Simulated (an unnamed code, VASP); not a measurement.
# CaCl2 (Hydrophilite) in two plane-wave programs

Wanted: the spread between two codes on one cell, functional and k mesh. The cell is taken from a series of runs on this material, whose earlier steps may have relaxed, scaled, displaced or heated it; both programs get it as it stands.

Method: plane waves, with VASP 6.6.1 beside it; PBE0, in the unnamed code.

### 1. Set-up

Symmetry: Pnnm, No. 58, orthorhombic system. Conventional cell: a = 6.240 Å, b = 6.430 Å, c = 4.200 Å, α = 90.00°, β = 90.00°, γ = 90.00°. Nearest to Ca lie 6 Cl at 2.74 Å. Nearest to Cl lie 3 Ca at 2.74 Å. Farther neighbours and most contacts between anions are not listed.

Structure file:

```xyz
6
Lattice="6.2400 0.0000 0.0000 0.0000 6.4300 0.0000 0.0000 0.0000 4.2000" Properties=species:S:1:pos:R:3 pbc="T T T"
Ca    3.1200    3.2150    2.1000
Ca    0.0000    0.0000    0.0000
Cl    1.3226    5.2765    2.1000
Cl    4.9174    1.1535    2.1000
Cl    4.4426    4.3685    0.0000
Cl    1.7974    2.0615    0.0000
```

### 2. VASP: single point, PBE0

With cell and atoms fixed, the geometry can't cause a difference; cores, projectors, grids and the points listed under the comparison can.

Lines of VASP's logs that name or quote its potential files are left out.

The run reads the wave functions of an earlier VASP run, which isn't shown here.

The input, INCAR:

```
SYSTEM = CaCl2
PREC = Accurate
ENCUT = 400
EDIFF = 1E-06
NELM = 100
ISMEAR = 0
SIGMA = 0.01
LREAL = .FALSE.
ALGO = Normal
LHFCALC = .TRUE.
AEXX = 0.25
GGA = PE
LASPH = .TRUE.
NBANDS = 30
PRECFOCK = Fast
LORBIT = 11
LWAVE = .FALSE.
LCHARG = .FALSE.
KPAR = 2
NCORE = 4
ISIF = 2
```

The input, POSCAR:

```
CaCl2
1.0
    6.2400000000      0.0000000000      0.0000000000
    0.0000000000      6.4300000000      0.0000000000
    0.0000000000      0.0000000000      4.2000000000
Ca Cl
2 4
Direct
    0.5000000000      0.5000000000      0.5000000000
    0.0000000000      0.0000000000      0.0000000000
    0.2119583981      0.8206096430      0.5000000000
    0.7880416019      0.1793903570      0.5000000000
    0.7119583981      0.6793903570      0.0000000000
    0.2880416019      0.3206096430      0.0000000000
```

The input, KPOINTS:

```
Automatic mesh
0
Gamma
3 2 3
0 0 0
```

The projector-augmented-wave data sets are Ca_sv and Cl (PBE family, release 64).

Started as:

```bash
> mpirun -np 8 vasp_std
```

Numbers of over 12 decimals in the logs are rounded to 6 here.

What it wrote:

```text
[banner, memory and clock lines left out]
running    8 mpi-ranks, on    1 nodes
 distrk:  each k-point on    4 cores,    2 groups
 distr:  one band on    4 cores,    1 groups

 POSCAR found type information on POSCAR CaCl
 POSCAR found :  2 types and       6 ions
 LDA part: xc-table for (Slater+PW92), standard interpolation
 found WAVECAR, reading the header
 POSCAR, INCAR and KPOINTS ok, starting setup
 FFT: planning ... GRIDC
 FFT: planning ... GRID_SOFT
 FFT: planning ... GRID
 reading WAVECAR
 the WAVECAR file was read successfully
 initial charge from wavefunction
 entering main loop
       N       E                     dE             d eps       ncg     rms          rms(c)
DAV:   1    -0.308957946126E+02   -0.30896E+02   -0.75863E-01   550   0.518E+00    0.103E+00
DAV:   2    -0.309090593810E+02   -0.13265E-01   -0.48901E-02   642   0.131E+00    0.586E-01
DAV:   3    -0.309058197679E+02    0.32396E-02   -0.40915E-03   594   0.470E-01    0.366E-01
DAV:   4    -0.309047203265E+02    0.10994E-02   -0.21002E-03   636   0.269E-01    0.234E-01
DAV:   5    -0.309044736803E+02    0.24665E-03   -0.75205E-04   762   0.130E-01    0.143E-01
DAV:   6    -0.309043933450E+02    0.80335E-04   -0.14341E-04   762   0.557E-02    0.802E-02
DAV:   7    -0.309043625805E+02    0.30764E-04   -0.34523E-05   618   0.284E-02    0.431E-02
DAV:   8    -0.309043522710E+02    0.10309E-04   -0.12127E-05   588   0.170E-02    0.239E-02
DAV:   9    -0.309043491355E+02    0.31355E-05   -0.36437E-06   528   0.109E-02    0.135E-02
DAV:  10    -0.309043482798E+02    0.85566E-06   -0.11037E-06   378   0.672E-03
   1 F= -.30904348E+02 E0= -.30904348E+02  d E =-.316894E-77
```

Hardware: 8 MPI ranks of AMD EPYC 7R43 (Zen 3), shared host.

Parts of OUTCAR (step 2):

```text
ion  position               nearest neighbor table
   1  0.500  0.500  0.500-   3 2.74   4 2.74   5 2.74   6 2.74   5 2.74   6 2.74
   2  0.000  0.000  0.000-   5 2.74   6 2.74   3 2.74   4 2.74   3 2.74   4 2.74
   3  0.212  0.821  0.500-   1 2.74   2 2.74   2 2.74
   4  0.788  0.179  0.500-   1 2.74   2 2.74   2 2.74
   5  0.712  0.679  0.000-   2 2.74   1 2.74   1 2.74
   6  0.288  0.321  0.000-   2 2.74   1 2.74   1 2.74

  LATTYP: Found a simple orthorhombic cell.
 ALAT       =     4.2000000000
 B/A-ratio  =     1.4857142857
 C/A-ratio  =     1.5309523810

 Subroutine GETGRP returns: Found  8 space group operations
 (whereof  4 operations were pure point group operations)

The static configuration has the point symmetry C_2h.
 The point group associated with its full space group is D_2h.

 Found      8 irreducible k-points:

   k-points           NKPTS =      8   k-points in BZ     NKDIM =     18   number of bands    NBANDS=     30

   dimension x,y,z NGX =    42 NGY =   42 NGZ =   28
   dimension x,y,z NGXF=    84 NGYF=   84 NGZF=   56

   ENCUT  =  400.0 eV  29.40 Ry    5.42 a.u.  10.18 10.49  6.85*2*pi/ulx,y,z

   NELECT =      48.0000    total number of electrons

 k-points in reciprocal lattice and weights: Automatic mesh
   0.00000000  0.00000000  0.00000000       0.056
   0.33333333  0.00000000  0.00000000       0.111
   0.00000000  0.50000000  0.00000000       0.056
   0.33333333  0.50000000  0.00000000       0.111
   0.00000000  0.00000000  0.33333333       0.111
   0.33333333  0.00000000  0.33333333       0.222
   0.00000000  0.50000000  0.33333333       0.111
   0.33333333  0.50000000  0.33333333       0.222

  exchange ACFDT corr.  =         0.00000000  see jH, gK, PRB 81, 115126

 average (electrostatic) potential at core
       1 -42.4274       2 -42.4274       3 -89.3532       4 -89.3532       5 -89.3532
       6 -89.3532

 E-fermi :  -1.7028

 k-point     1 :       0.0000    0.0000    0.0000
  band No.  band energies     occupation
    ...
     20      -3.0694      2.00000
     21      -2.3071      2.00000
     22      -2.0255      2.00000
     23      -1.9781      2.00000
     24      -1.8334      2.00000
     25       5.8682      0.00000
     26       5.9580      0.00000
     27       6.7127      0.00000
     28       7.0759      0.00000
     29       7.2080      0.00000
    ...

 k-point     2 :       0.3333    0.0000    0.0000
  band No.  band energies     occupation
    ...
     20      -2.8375      2.00000
     21      -2.6110      2.00000
     22      -2.4807      2.00000
     23      -2.1347      2.00000
     24      -1.9597      2.00000
     25       6.2864      0.00000
     26       6.3920      0.00000
     27       7.1407      0.00000
     28       7.2794      0.00000
     29       7.4105      0.00000
    ...

 k-point     3 :       0.0000    0.5000    0.0000
  band No.  band energies     occupation
    ...
     20      -3.0043      2.00000
     21      -2.6704      2.00000
     22      -2.6704      2.00000
     23      -2.1478      2.00000
     24      -2.1478      2.00000
     25       6.4144      0.00000
     26       6.4144      0.00000
     27       7.3652      0.00000
     28       7.3652      0.00000
     29       7.4817      0.00000
    ...

  Total        0.9369152      0.8342291      0.6195961      0.0000000      0.0000000      0.0000000
  in kB        8.9077089      7.9314218      5.8908017      0.0000000      0.0000000      0.0000000
  external PRESSURE =       7.5766441 kB  Pullay stress =       0.0000000 kB

  energy-cutoff  :      400.00
  volume of cell :      168.52
      direct lattice vectors                 reciprocal lattice vectors
     6.240000000  0.000000000  0.000000000     0.160256410  0.000000000  0.000000000
     0.000000000  6.430000000  0.000000000     0.000000000  0.155520995  0.000000000
     0.000000000  0.000000000  4.200000000     0.000000000  0.000000000  0.238095238

 POSITION                                       TOTAL-FORCE (eV/Angst)
 -----------------------------------------------------------------------------------
      3.12000      3.21500      2.10000         0.000000      0.000000      0.000000
      0.00000      0.00000      0.00000         0.000000      0.000000      0.000000
      1.32262      5.27652      2.10000         0.036148     -0.017047      0.000000
      4.91738      1.15348      2.10000        -0.036148      0.017047     -0.000000
      4.44262      4.36848      0.00000         0.036148      0.017047      0.000000
      1.79738      2.06152      0.00000        -0.036148     -0.017047     -0.000000
 -----------------------------------------------------------------------------------
    total drift:                               -0.000001     -0.000000     -0.000000

  FREE ENERGIE OF THE ION-ELECTRON SYSTEM (eV)
  ---------------------------------------------------
  free  energy   TOTEN  =       -30.9043482798 eV

  energy  without entropy=      -30.9043482798  energy(sigma->0) =      -30.90434828

 total charge
# of ion       s       p       d       tot
------------------------------------------
    1        2.023   5.861   0.176   8.059
    2        2.023   5.861   0.176   8.059
    3        1.583   3.613   0.000   5.196
    4        1.583   3.613   0.000   5.196
    5        1.583   3.613   0.000   5.196
    6        1.583   3.613   0.000   5.196
--------------------------------------------------
tot         10.376  26.174   0.352  36.902

[... 3 further parts left out ...]
```

The run ends at a pressure of 0.76 GPa, with forces up to 0.040 eV/Å.

### 3. The unnamed code: single point, PBE0

The unnamed code runs on its default PAW (the set named soft_2) files.

The same cell, functional and mesh now go to the unnamed code, which takes its cutoff from its data sets.

The input, input.yaml:

```yaml
crystal:
  lattice:
    - [6.24, 0.0, 0.0]
    - [0.0, 6.43, 0.0]
    - [0.0, 0.0, 4.2]
  atoms:
    - { symbol: Ca, position: [0.5, 0.5, 0.5] }
    - { symbol: Ca, position: [0.0, 0.0, 0.0] }
    - { symbol: Cl, position: [0.2119583981, 0.820609643, 0.5] }
    - { symbol: Cl, position: [0.7880416019, 0.179390357, 0.5] }
    - { symbol: Cl, position: [0.7119583981, 0.679390357, 0.0] }
    - { symbol: Cl, position: [0.2880416019, 0.320609643, 0.0] }
kpoints:
  mp_grid: { grid: [3, 2, 3] }
scf:
  occupations: { method: fixed }
hamiltonian:
  xc: pbe0
output:
  efg: { quadrupole_moments_barn: { Ca: -0.0408, Cl: -0.08112 } }
```

Started as:

```bash
> dft run input.yaml --threads 2 --pin off --max-ram 4096MiB --backend cpu --events-out ev --progress --plain --runs-dir out
```

What it wrote:

```text
Engine: dft, aarch64-unknown-linux-gnu
Pseudopotentials: kind: paw
Pseudopotential: Ca, paw, valence charge 10, recommended cutoff 420 eV (normal), Ca.paw
Pseudopotential: Cl, paw, valence charge 7, recommended cutoff 420 eV (normal), Cl.paw
Functional definition: PBE0
  parameter a = 0.25
  parameter kappa = 0.804
  parameter beta = 0.066725
  exchange = (1 - a)*pbe_x(kappa = kappa, mu = beta*pi^2/3) + a*exact_x
  correlation = pbe_c(beta = beta)
davidson cushion auto → on  (no smearing: the cushion is to keep the highest requested band from converging to the state above it; pin scf.eigensolver.cushion to override)
Crystal: 6 atoms, lattice volume = 168.517 Å³
Basis set: ecut = 420 eV, 3295 PW (Γ)
Bands: 30, of which v1, the nominal top of the filled ones, is band 24 counted from 1 (23 counted from 0)
Symmetry: 8 space group operations
Space group: Pnnm (ITA 58), of the structure as read, at distance tolerance 5.5e-5 Å
k-points: 8 of 18
Non-local potential: Ca, projectors of the file, l = 0: 3, l = 1: 2, l = 2: 2
Non-local potential: Cl, projectors of the file, l = 0: 2, l = 1: 2, l = 2: 2
PAW form: soft (Blöchl's): semilocal exchange-correlation on the pseudo side does not see the compensation charge
PAW frozen core: Ca, regenerated for the run's functional, and the local potential with it (the file was generated under x = pbe(κ = 0.804, μ = 0.219515), c = pbe(β = 0.066725))
PAW frozen core: Cl, regenerated for the run's functional, and the local potential with it (the file was generated under x = pbe(κ = 0.804, μ = 0.219515), c = pbe(β = 0.066725))
PAW one-centre angular grid: Ca, 110 points (default); XC on 64 Gauss nodes
PAW one-centre angular grid: Cl, 110 points (default); XC on 64 Gauss nodes
Initial density: superposition of atomic densities (neutral atoms: chi_scale 0, normalization atom), corrected by the library's trained network
Initial wavefunctions: pseudopotential atomic-orbital guess
Functional: x = pbe(κ = 0.804, μ = 0.219515), c = pbe(β = 0.066725), warm-up for x = 0.75 pbe(κ = 0.804, μ = 0.219515) + 0.25 exact, c = pbe(β = 0.066725)
SCF iter   1: F=—  HF=-7966.164479 eV  |F-HF|=—  |Δ(HF+E_count)|=         —  Δρ=7.71e-4  dr2=1.22e-3  ethr=1.77e-3  ⟨swp⟩=2.2  Hψ=1864  notcnv=0
preconditioner: auto → none  [insulator: Δε(μ)=5.392 eV  Ē_g=14.633 eV  n_scr=34 (ndim 8)  ℏωp=19.0 eV  f_vac=0.085]
iter 2 solved again at ethr=1.83e-7 eV; its pass at ethr=2.53e-6 eV (dr2=8.79e-5 eV) is discarded
SCF iter   2: F=-7966.164492 eV  HF=-7966.164415 eV  |F-HF|=7.71e-5  |Δ(HF+E_count)|=   6.43e-5  Δρ=2.93e-4  dr2=8.63e-5  ethr=1.83e-7  ⟨swp⟩=2.6  Hψ=1362  notcnv=0
SCF 1 stopped early in 2 iterations: F = -7966.164492 eV  dr2 = 8.63e-5
  greatest PAW one-centre occupation: 0.995 electrons in one spin orbital (limit 2), on the Ca atom at site 0 (counted from 0), in its partial waves of l = 0
Initial density: handed on by an earlier stage of this run
Initial wavefunctions: those handed on with the density
Functional: x = 0.75 pbe(κ = 0.804, μ = 0.219515) + 0.25 exact, c = pbe(β = 0.066725)
Frozen-core exchange: fock
SCF iter   1: F=—  HF=-7972.285336 eV  |F-HF|=—  |Δ(HF+E_count)|=         —  Δρ=3.31e-3  dr2=2.37e-2  ethr=1.80e-6  ⟨swp⟩=9.8  Hψ=1477  notcnv=0
preconditioner: auto → none  [insulator: Δε(μ)=7.719 eV  Ē_g=13.496 eV  n_scr=34 (ndim 8)  ℏωp=16.2 eV  f_vac=0.084]
SCF iter   2: F=—  HF=-7972.275038 eV  |F-HF|=—  |Δ(HF+E_count)|=   1.03e-2  Δρ=1.45e-3  dr2=3.47e-3  ethr=1.80e-6  ⟨swp⟩=5.6  Hψ=953  notcnv=0  defer=18
SCF iter   3: F=—  HF=-7972.290850 eV  |F-HF|=—  |Δ(HF+E_count)|=   1.58e-2  Δρ=7.16e-4  dr2=1.27e-3  ethr=1.80e-6  ⟨swp⟩=5.4  Hψ=951  notcnv=0
SCF iter   4: F=—  HF=-7972.290323 eV  |F-HF|=—  |Δ(HF+E_count)|=   5.28e-4  Δρ=1.40e-4  dr2=6.12e-5  ethr=1.80e-6  ⟨swp⟩=4.8  Hψ=715  notcnv=0  defer=6
SCF iter   5: F=—  HF=-7972.290806 eV  |F-HF|=—  |Δ(HF+E_count)|=   4.84e-4  Δρ=1.00e-4  dr2=2.98e-5  ethr=4.23e-8  ⟨swp⟩=5.8  Hψ=973  notcnv=0  defer=2
SCF iter   6: F=-7972.290794 eV  HF=-7972.290795 eV  |F-HF|=2.69e-7  |Δ(HF+E_count)|=   1.16e-5  Δρ=1.79e-5  dr2=1.04e-6  ethr=4.23e-8  ⟨swp⟩=4.2  Hψ=745  notcnv=0
SCF 2 stopped early in 6 iterations: F = -7972.290794 eV  dr2 = 1.04e-6
  greatest PAW one-centre occupation: 0.996 electrons in one spin orbital (limit 2), on the Ca atom at site 1 (counted from 0), in its partial waves of l = 0
hybrid outer 1: dexx = +2.014e-2 eV, tail = 4.01e-5 eV
Frozen-core exchange: fock
SCF iter   1: F=—  HF=-7972.290939 eV  |F-HF|=—  |Δ(HF+E_count)|=         —  Δρ=3.15e-5  dr2=1.63e-6  ethr=4.18e-7  ⟨swp⟩=5.8  Hψ=670  notcnv=0
preconditioner: auto → none  [insulator: Δε(μ)=7.686 eV  Ē_g=13.346 eV  n_scr=34 (ndim 8)  ℏωp=16.2 eV  f_vac=0.090]
iter 2 solved again at ethr=1.38e-10 eV; its pass at ethr=2.68e-9 eV (dr2=6.61e-8 eV) is discarded
SCF iter   2: F=—  HF=-7972.290938 eV  |F-HF|=—  |Δ(HF+E_count)|=   5.09e-7  Δρ=1.21e-5  dr2=1.80e-7  ethr=1.38e-10  ⟨swp⟩=3.1  Hψ=1358  notcnv=0
SCF iter   3: F=-7972.290939 eV  HF=-7972.290939 eV  |F-HF|=2.47e-8  |Δ(HF+E_count)|=   1.03e-6  Δρ=3.20e-6  dr2=5.30e-8  ethr=1.38e-10  ⟨swp⟩=6.4  Hψ=916  notcnv=0  defer=20
SCF 3 converged in 3 iterations: F = -7972.290939 eV  dr2 = 5.30e-8
hybrid outer 2: dexx = +1.632e-6 eV, tail = 1.27e-7 eV, Δε = 1.30e-3 eV (about 7.91e-5 eV left of the loop's levels)
the search or the solves at the SCF's close seem to have found levels that the self-consistency loop had missed (the run counts 1). By its estimate they hold under 1e-12 electrons; where the run keeps them, the occupations were computed again with them
hybrid SCF converged: 2 outer / 9 inner (+2 warm-up), last move |dexx| = 1.63e-6 eV, tail = 1.27e-7 eV
Stability not checked: this state was not tested for a lower state beside it, because the functional holds exact exchange (a hybrid, or Hartree-Fock), whose exchange loop this test does not read (fock_operator; see scf.lower_state_search)
Free energy (F): -7972.290940 eV
Frozen-core exchange: fock
Harris-Foulkes:  -7972.290940 eV  (|F-HF|=2.47e-8)
Internal energy: -7972.290940 eV  (E = F + TS)
E sigma→0 (E₀):  -7972.290940 eV
Fermi energy:    0.379025 eV
--- Per-component energies (eV) ---
  E_band       = -536.191877
  E_kinetic    = 1202.421864
  E_local      = -2804.813357  (includes V_loc(G=0)·N_el)
  E_nonlocal   = 239.251171
  E_hartree    = 939.009105
  E_xc         = -543.473601
  E_vxc        = -642.565286  (∫ρ·V_xc dr)
  E_exx        = -138.939954  (= α·E_x^exact, valence–valence)
  E_paw        = -4383.504417  (= ΣΔE_a)
  E_vpaw       = -130.625572  (= ΣTr[D̂ρ^β])
  E_aug_tail   = 0.000345  (compensation charges beyond the density's cutoff)
  E_ewald      = -2481.533916
  E_core_change = -0.708180  (= ΣΔE_core)
  E_smearing   = -0.000000  (= −TS)
  E_closure    = -0.000000  (closes the sum)
  Σ components = -7972.290940   (vs F -7972.290940, Δ=0.00e0)
--- PAW observables at the nuclei: V_zz in 10²¹ V/m², potentials from the cell's mean, atoms counted from 1 ---
  atom   1  Ca V_zz =    +0.917062   η = 0.9841   by run symmetry: allowed   C_q = -0.9047 MHz
            electrostatic potential = -2209.804010 V   contact ρ = none
  atom   2  Ca V_zz =    +0.917062   η = 0.9841   by run symmetry: allowed   C_q = -0.9047 MHz
            electrostatic potential = -2209.804010 V   contact ρ = none
  atom   3  Cl V_zz =    -5.003501   η = 0.3765   by run symmetry: allowed   C_q = +9.8142 MHz
            electrostatic potential = -1773.001558 V   contact ρ = none
  atom   4  Cl V_zz =    -5.003501   η = 0.3765   by run symmetry: allowed   C_q = +9.8142 MHz
            electrostatic potential = -1773.001558 V   contact ρ = none
  atom   5  Cl V_zz =    -5.003501   η = 0.3765   by run symmetry: allowed   C_q = +9.8142 MHz
            electrostatic potential = -1773.001558 V   contact ρ = none
  atom   6  Cl V_zz =    -5.003501   η = 0.3765   by run symmetry: allowed   C_q = +9.8142 MHz
            electrostatic potential = -1773.001558 V   contact ρ = none
--- Band table (eV; the first three rows and the last of 8) ---
  k-point 0: bands = [... 20 lower, -0.1009, 0.1835, 0.2268, 0.3790, 8.0645, 8.1429]
  k-point 1: bands = [... 20 lower, -0.6264, -0.1800, -0.1467, -0.0403, 9.1109, 9.1311]
  k-point 2: bands = [... 20 lower, -0.4648, -0.4648, 0.0609, 0.0609, 8.5983, 8.5983]
  k-point 7: bands = [... 20 lower, -0.2274, -0.2274, -0.0391, -0.0391, 8.9220, 8.9220]
  guard bands above this table: 4 of the run's 30 bands. The solve was not asked for them (output.publish_guard_bands: true or output.eigenvalues: true publishes all)
```

Wall time 37 s (2 threads of Arm Neoverse N1, shared host); peak memory 1.5 GiB.

Reading the cycles: dr2 is the Hartree energy of the density residual (eV), the measure of convergence; HF is the Harris–Foulkes estimate of the energy, which meets the free energy F at convergence.

### 4. Side by side

Known differences besides the potentials themselves: exact exchange at q = 0 is treated differently, which shows on coarse meshes; VASP keeps PBE cores, the unnamed code makes them for the functional; fixed occupations in the unnamed code, narrow Gaussian smearing in VASP; the cutoff is 420 eV in the unnamed code and 400 eV in VASP; VASP takes a coarser grid for exact exchange (PRECFOCK = Fast). Total energies have different zeros and are not compared.

The two programs side by side:

```csv
quantity,unnamed code,VASP,difference
gap on the k mesh (eV),7.685,7.702,-0.016
```

A gap on the mesh is an upper bound, since the band edges may lie between its points.

### 5. What came out

```yaml
difference_in_gap_on_the_k_mesh_single_point_pbe0: -0.016 eV
```

**Reading.** The difference in gap on the k mesh is -0.016 eV (single point, PBE0), within the 0.08 eV picked in this series as the mark of a large difference. How closely two codes agree says nothing of how well the functional describes the real material.

[Lines on the potential files, build, host, timing and source positions are cut from VASP's logs without a mark.]

[Logs are printed without paths, hosts, clocks, repeated set-up lines and the standing remarks that a program may print on its own settings, such as how far it seeks lower states.]

[Hosts, paths, dates, database ids (printed as entryN), source tags and the programs' standing remarks are cut or masked in the printed files.]

[VASP runs that did not converge can be left out without a line of their own.]
